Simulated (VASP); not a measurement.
# Ba2SrIrO6 (R-3m) in VASP: single point with PBE

Aim: the single point of Ba2SrIrO6 with PBE.

Everything below comes from runs of VASP 6.6.1. Logs are shortened: lines on timing, memory, paths and dates and some standing lists are left out, and cuts for length are marked.

**1. The crystal as given**

It takes space group R-3m (No. 166, trigonal). The conventional cell has a = 6.163 Å, b = 6.163 Å, c = 14.934 Å, α = 90.00°, β = 90.00°, γ = 120.00°. Ir (site symmetry -3m) is surrounded by 6 O at 1.93 Å. Around O (site symmetry m) lie 1 Ir at 1.93 Å. Around Ba (site symmetry 3m) lie 12 O at 3.06 to 3.09 Å. Sr (site symmetry -3m) has 6 O at 2.41 Å as nearest neighbours.

**2. Single point, PBE**

Contents of INCAR:

```
SYSTEM = Ba2SrIrO6
  PREC = Accurate
  ENCUT = 520
  EDIFF = 1E-7
  ISMEAR = -1
  SIGMA = 0.1
  LREAL = .FALSE.
  LASPH = .TRUE.
  NELM = 100
  ALGO = Fast
  ISIF = 2
  LWAVE = .FALSE.
  LCHARG = .FALSE.
  GGA = PE
  NBANDS = 48
```

Contents of KPOINTS:

```
Automatic mesh
0
G
  7 7 7
  0 0 0
```

Contents of POSCAR:

```
Ba2SrIrO6
1.0
    6.1189730000      0.0000000000      0.0000000000
    3.0149830000      5.3246340000      0.0000000000
    3.0149830000      1.7575820000      5.0261900000
Ir O Ba Sr
1 6 2 1
Direct
    0.5000000000      0.5000000000      0.5000000000
    0.7222000000      0.7222000000      0.2747000000
    0.2747000000      0.7222000000      0.7222000000
    0.7222000000      0.2747000000      0.7222000000
    0.2778000000      0.2778000000      0.7253000000
    0.2778000000      0.7253000000      0.2778000000
    0.7253000000      0.2778000000      0.2778000000
    0.2505000000      0.2505000000      0.2505000000
    0.7495000000      0.7495000000      0.7495000000
    0.0000000000      0.0000000000      0.0000000000
```

Potentials or basis: VASP PAW PBE potentials, release 64 (Ir, O, Ba_sv, Sr_sv).

The run is started by

```console
> cat potpaw_PBE.64/Ir/POTCAR potpaw_PBE.64/O/POTCAR potpaw_PBE.64/Ba_sv/POTCAR potpaw_PBE.64/Sr_sv/POTCAR > POTCAR
> mpirun -np 1 vasp_std > vasp.out
```

OUTCAR:

```text
SYSTEM = Ba2SrIrO6
   PREC = Accurate
   ENCUT = 520
   EDIFF = 1E-7
   ISMEAR = -1
   LREAL = .FALSE.
   LASPH = .TRUE.
   NELM = 100
   ISIF = 2
   GGA = PE

 ion  position               nearest neighbor table
   1  0.500  0.500  0.500-   2 1.93   5 1.93   4 1.93   6 1.93   3 1.93   7 1.93   8 3.73   9 3.73
                             8 3.77   9 3.77   8 3.77   9 3.77   9 3.77   8 3.77
   2  0.722  0.722  0.275-   1 1.93  10 2.41   9 3.06   9 3.08   8 3.09   8 3.09
   3  0.275  0.722  0.722-   1 1.93  10 2.41   9 3.06   9 3.08   8 3.09   8 3.09
   4  0.722  0.275  0.722-   1 1.93  10 2.41   9 3.06   9 3.08   8 3.09   8 3.09
   5  0.278  0.278  0.725-   1 1.93  10 2.41   8 3.06   8 3.08   9 3.09   9 3.09
   6  0.278  0.725  0.278-   1 1.93  10 2.41   8 3.06   8 3.08   9 3.09   9 3.09
   7  0.725  0.278  0.278-   1 1.93  10 2.41   8 3.06   8 3.08   9 3.09   9 3.09
   8  0.251  0.251  0.251-   5 3.06   7 3.06   6 3.06   5 3.08   7 3.08   6 3.08   4 3.09   4 3.09
                             3 3.09   3 3.09   2 3.09   2 3.09   1 3.73  10 3.74  10 3.77  10 3.77
   9  0.749  0.749  0.749-   2 3.06   3 3.06   4 3.06   2 3.08   3 3.08   4 3.08   6 3.09   6 3.09
                             7 3.09   7 3.09   5 3.09   5 3.09   1 3.73  10 3.74  10 3.77  10 3.77
  10  0.000  0.000  0.000-   4 2.41   6 2.41   5 2.41   2 2.41   3 2.41   7 2.41   8 3.74   9 3.74
                             9 3.77   8 3.77   9 3.77   8 3.77   8 3.77   9 3.77

  LATTYP: Found a trigonal (rhomboedric) cell.
 ALAT       =     6.1189730000
 COS(alpha) =     0.4927268398

  Lattice vectors:

 A1 = (   6.1189730000,   0.0000000000,   0.0000000000)
 A2 = (   3.0149830000,   5.3246340000,   0.0000000000)
 A3 = (   3.0149830000,   1.7575820000,   5.0261900000)

Analysis of symmetry for initial positions (statically):
=====================================================================
 Subroutine PRICEL returns:
 Original cell was already a primitive cell.

 Routine SETGRP: Setting up the symmetry group for a
 trigonal (rhombohedral) supercell.

 Subroutine GETGRP returns: Found 12 space group operations
 (whereof 12 operations were pure point group operations)
 out of a pool of 12 trial point group operations.

The static configuration has the point symmetry D_3d.

Analysis of symmetry for dynamics (positions and initial velocities):
=====================================================================
 Subroutine PRICEL returns:
 Original cell was already a primitive cell.

 Routine SETGRP: Setting up the symmetry group for a
 trigonal (rhombohedral) supercell.

 Subroutine GETGRP returns: Found 12 space group operations
 (whereof 12 operations were pure point group operations)
[... 132 lines left out ...]
   EFERMI =   0.00;   METHOD = LEGACY
   ISMEAR =    -1;   SIGMA  =   0.10  broadening in eV -4-tet -1-fermi 0-gaus
   EFERMI_NEDOS =   21; number of points for ismear=-14 and -15
   IALGO  =     68    algorithm
   IMIX   =      4    mixing-type and parameters
     AMIX     =   0.40;   BMIX     =  1.00
     AMIX_MAG =   1.60;   BMIX_MAG =  1.00
  volume/ion in A,a.u.               =      16.38       110.51
  Fermi-wavevector in a.u.,A,eV,Ry     =   1.261904  2.384652 21.665927  1.592401
  Thomas-Fermi vector in A             =   2.395339
   LORBIT       =      0    0 simple, 1 ext, 2 COOP (PROOUT), +10 PAW based schemes
   GGA     = PE    functional components
   LHFCALC =     F    Hartree Fock is set to
   AEXX    =    0.0000 exact exchange contribution
   IVDW    =     0    specifies the selected vdW correction
   LEPSILON=     F    determine dielectric tensor
   LRPA    =     F    only Hartree local field effects (RPA)
 non-spin polarized calculation
 RMM-DIIS sequential band-by-band and
  energy-cutoff  :      520.00
  volume of cell :      163.76
 maximum number of plane-waves:      4450
 NGX is ok and might be reduce to    48
   NGX = 23   NGY = 23   NGZ = 23

 number of electron      75.0000008 magnetization

 Free energy of the ion-electron system (eV)
  ---------------------------------------------------
  ext. energy  EPLUGINS =         0.00000000
  ---------------------------------------------------
  free energy    TOTEN  =       -64.33196214 eV

  energy without entropy =      -64.06387724  energy(sigma->0) =      -64.19791969

 E-fermi :   3.1170     XC(G=0): -10.1481

 val. band max:        3.1154524644   @ k =  -0.2857   0.2857   0.1429
 cond. band min:       3.1171828877   @ k =  -0.4286   0.2857   0.1429
 fundamental gap:      0.0017304233
 Fermi energy:         3.1170487461

 k-point     1 :       0.0000    0.0000    0.0000
  band No.  band energies     occupation
      1     -29.8656      2.00000
      2     -23.9064      2.00000
      3     -23.8338      2.00000
      4     -15.1053      2.00000
      5     -14.4427      2.00000
      6     -14.4427      2.00000
[... 1213 lines left out ...]
     47       8.5964      0.00000
     48       8.9770      0.00000

 [... further k-points ...]

------------------------ aborting loop because EDIFF is reached ----------------------------------------

  FORCE on cell =-STRESS in cart. coord.  units (eV):
  Direction    XX          YY          ZZ          XY          YZ          ZX
  --------------------------------------------------------------------------------------
  -------------------------------------------------------------------------------------
  Total        0.8336282      0.1325497     -0.0465722      0.6190726      0.2561192      0.4393507
  in kB        8.1559732      1.2968274     -0.4556483      6.0568237      2.5057949      4.2984776
  external PRESSURE =       2.9990508 kB  Pullay stress =       0.0000000 kB

 VOLUME and BASIS-vectors are now :
 -----------------------------------------------------------------------------
  energy-cutoff  :      520.00
  volume of cell :      163.76
      direct lattice vectors                 reciprocal lattice vectors
     6.118973000  0.000000000  0.000000000     0.163426117 -0.092537246 -0.065673038
     3.014983000  5.324634000  0.000000000     0.000000000  0.187806336 -0.065673012
     3.014983000  1.757582000  5.026190000     0.000000000  0.000000000  0.198957859

 POSITION                                       TOTAL-FORCE (eV/Angst)
 -----------------------------------------------------------------------------------
      6.07447      3.54111      2.51309         0.000000      0.000000      0.000000
      7.42476      4.32826      1.38069         0.549065      0.320077     -0.231189
      6.03572      5.11478      3.62991         0.172576      0.533258      0.378449
      7.42476      2.73200      3.62991         0.549065     -0.112578      0.378449
      4.72418      2.75396      3.64550        -0.549065     -0.320077      0.231189
      4.72418      4.35021      1.39628        -0.549065      0.112578     -0.378449
      6.11322      1.96744      1.39628        -0.172576     -0.533258     -0.378449
      3.04331      1.77410      1.25906        -0.029023     -0.016919     -0.012007
      9.10563      5.30812      3.76713         0.029023      0.016919      0.012007
      0.00000      0.00000      0.00000         0.000000      0.000000      0.000000
 -----------------------------------------------------------------------------------
    total drift:                                0.000000      0.000000      0.000000

  FREE ENERGIE OF THE ION-ELECTRON SYSTEM (eV)
  ---------------------------------------------------
  free  energy   TOTEN  =       -64.3319621422 eV

  energy  without entropy=      -64.0638772417  energy(sigma->0) =      -64.19791969
```

stdout:

```text
POSCAR found type information on POSCAR IrO BaSr
 POSCAR found :  4 types and      10 ions
[... 54 lines left out ...]
 num prob  num prob WARNING in EDDRMM: call to ZHEGV failed, returncode =   8  4     30
 num prob  num prob  num prob  num prob  num prob  num prob  num prob  num prob  num prob WARNING in EDDRMM: call to ZHEGV failed, returncode =   6  3     30
 num prob  num prob  num prob  num prob  num prob  num prob  num prob  num prob  num prob  num prob  num prob  num prob  num prob  num prob WARNING in EDDRMM: call to ZHEGV failed, returncode =   8  4
```

It took 21 min on 1 thread of Intel Xeon Platinum 8488C (Sapphire Rapids), shared host; peak memory 0.55 GiB.

Results:

```yaml
Free_energy: -64.3320 eV
Pressure: 0.3 GPa
Largest_force: 0.676 eV/Å
Band_gap_on_the_k_mesh: none (metal or under the smearing width)
```

Forces on the atoms (eV/Å):
```
Ir   0.000  0.000  0.000
O    0.549  0.320 -0.231
O    0.173  0.533  0.378
O    0.549 -0.113  0.378
O   -0.549 -0.320  0.231
O   -0.549  0.113 -0.378
O   -0.173 -0.533 -0.378
Ba  -0.029 -0.017 -0.012
Ba   0.029  0.017  0.012
Sr   0.000  0.000  0.000
```

Stress tensor (GPa, compression positive):
```
 0.82  0.61  0.43
 0.61  0.13  0.25
 0.43  0.25 -0.05
```

Levels at points of the mesh, in eV from the Fermi level:
| k point | band 34 | band 35 | band 36 | band 37 | band 38 | band 39 | band 40 | band 41 |
| --- | --- | --- | --- | --- | --- | --- | --- | --- |
| (0.00, 0.00, 0.00) | -1.15 | -1.15 | -1.14 | -0.20 | -0.18 | -0.18 | 3.14 | 3.14 |

Caveat: an odd number of electrons without spin polarisation forces a metal; a magnetic or distorted state may lie lower.
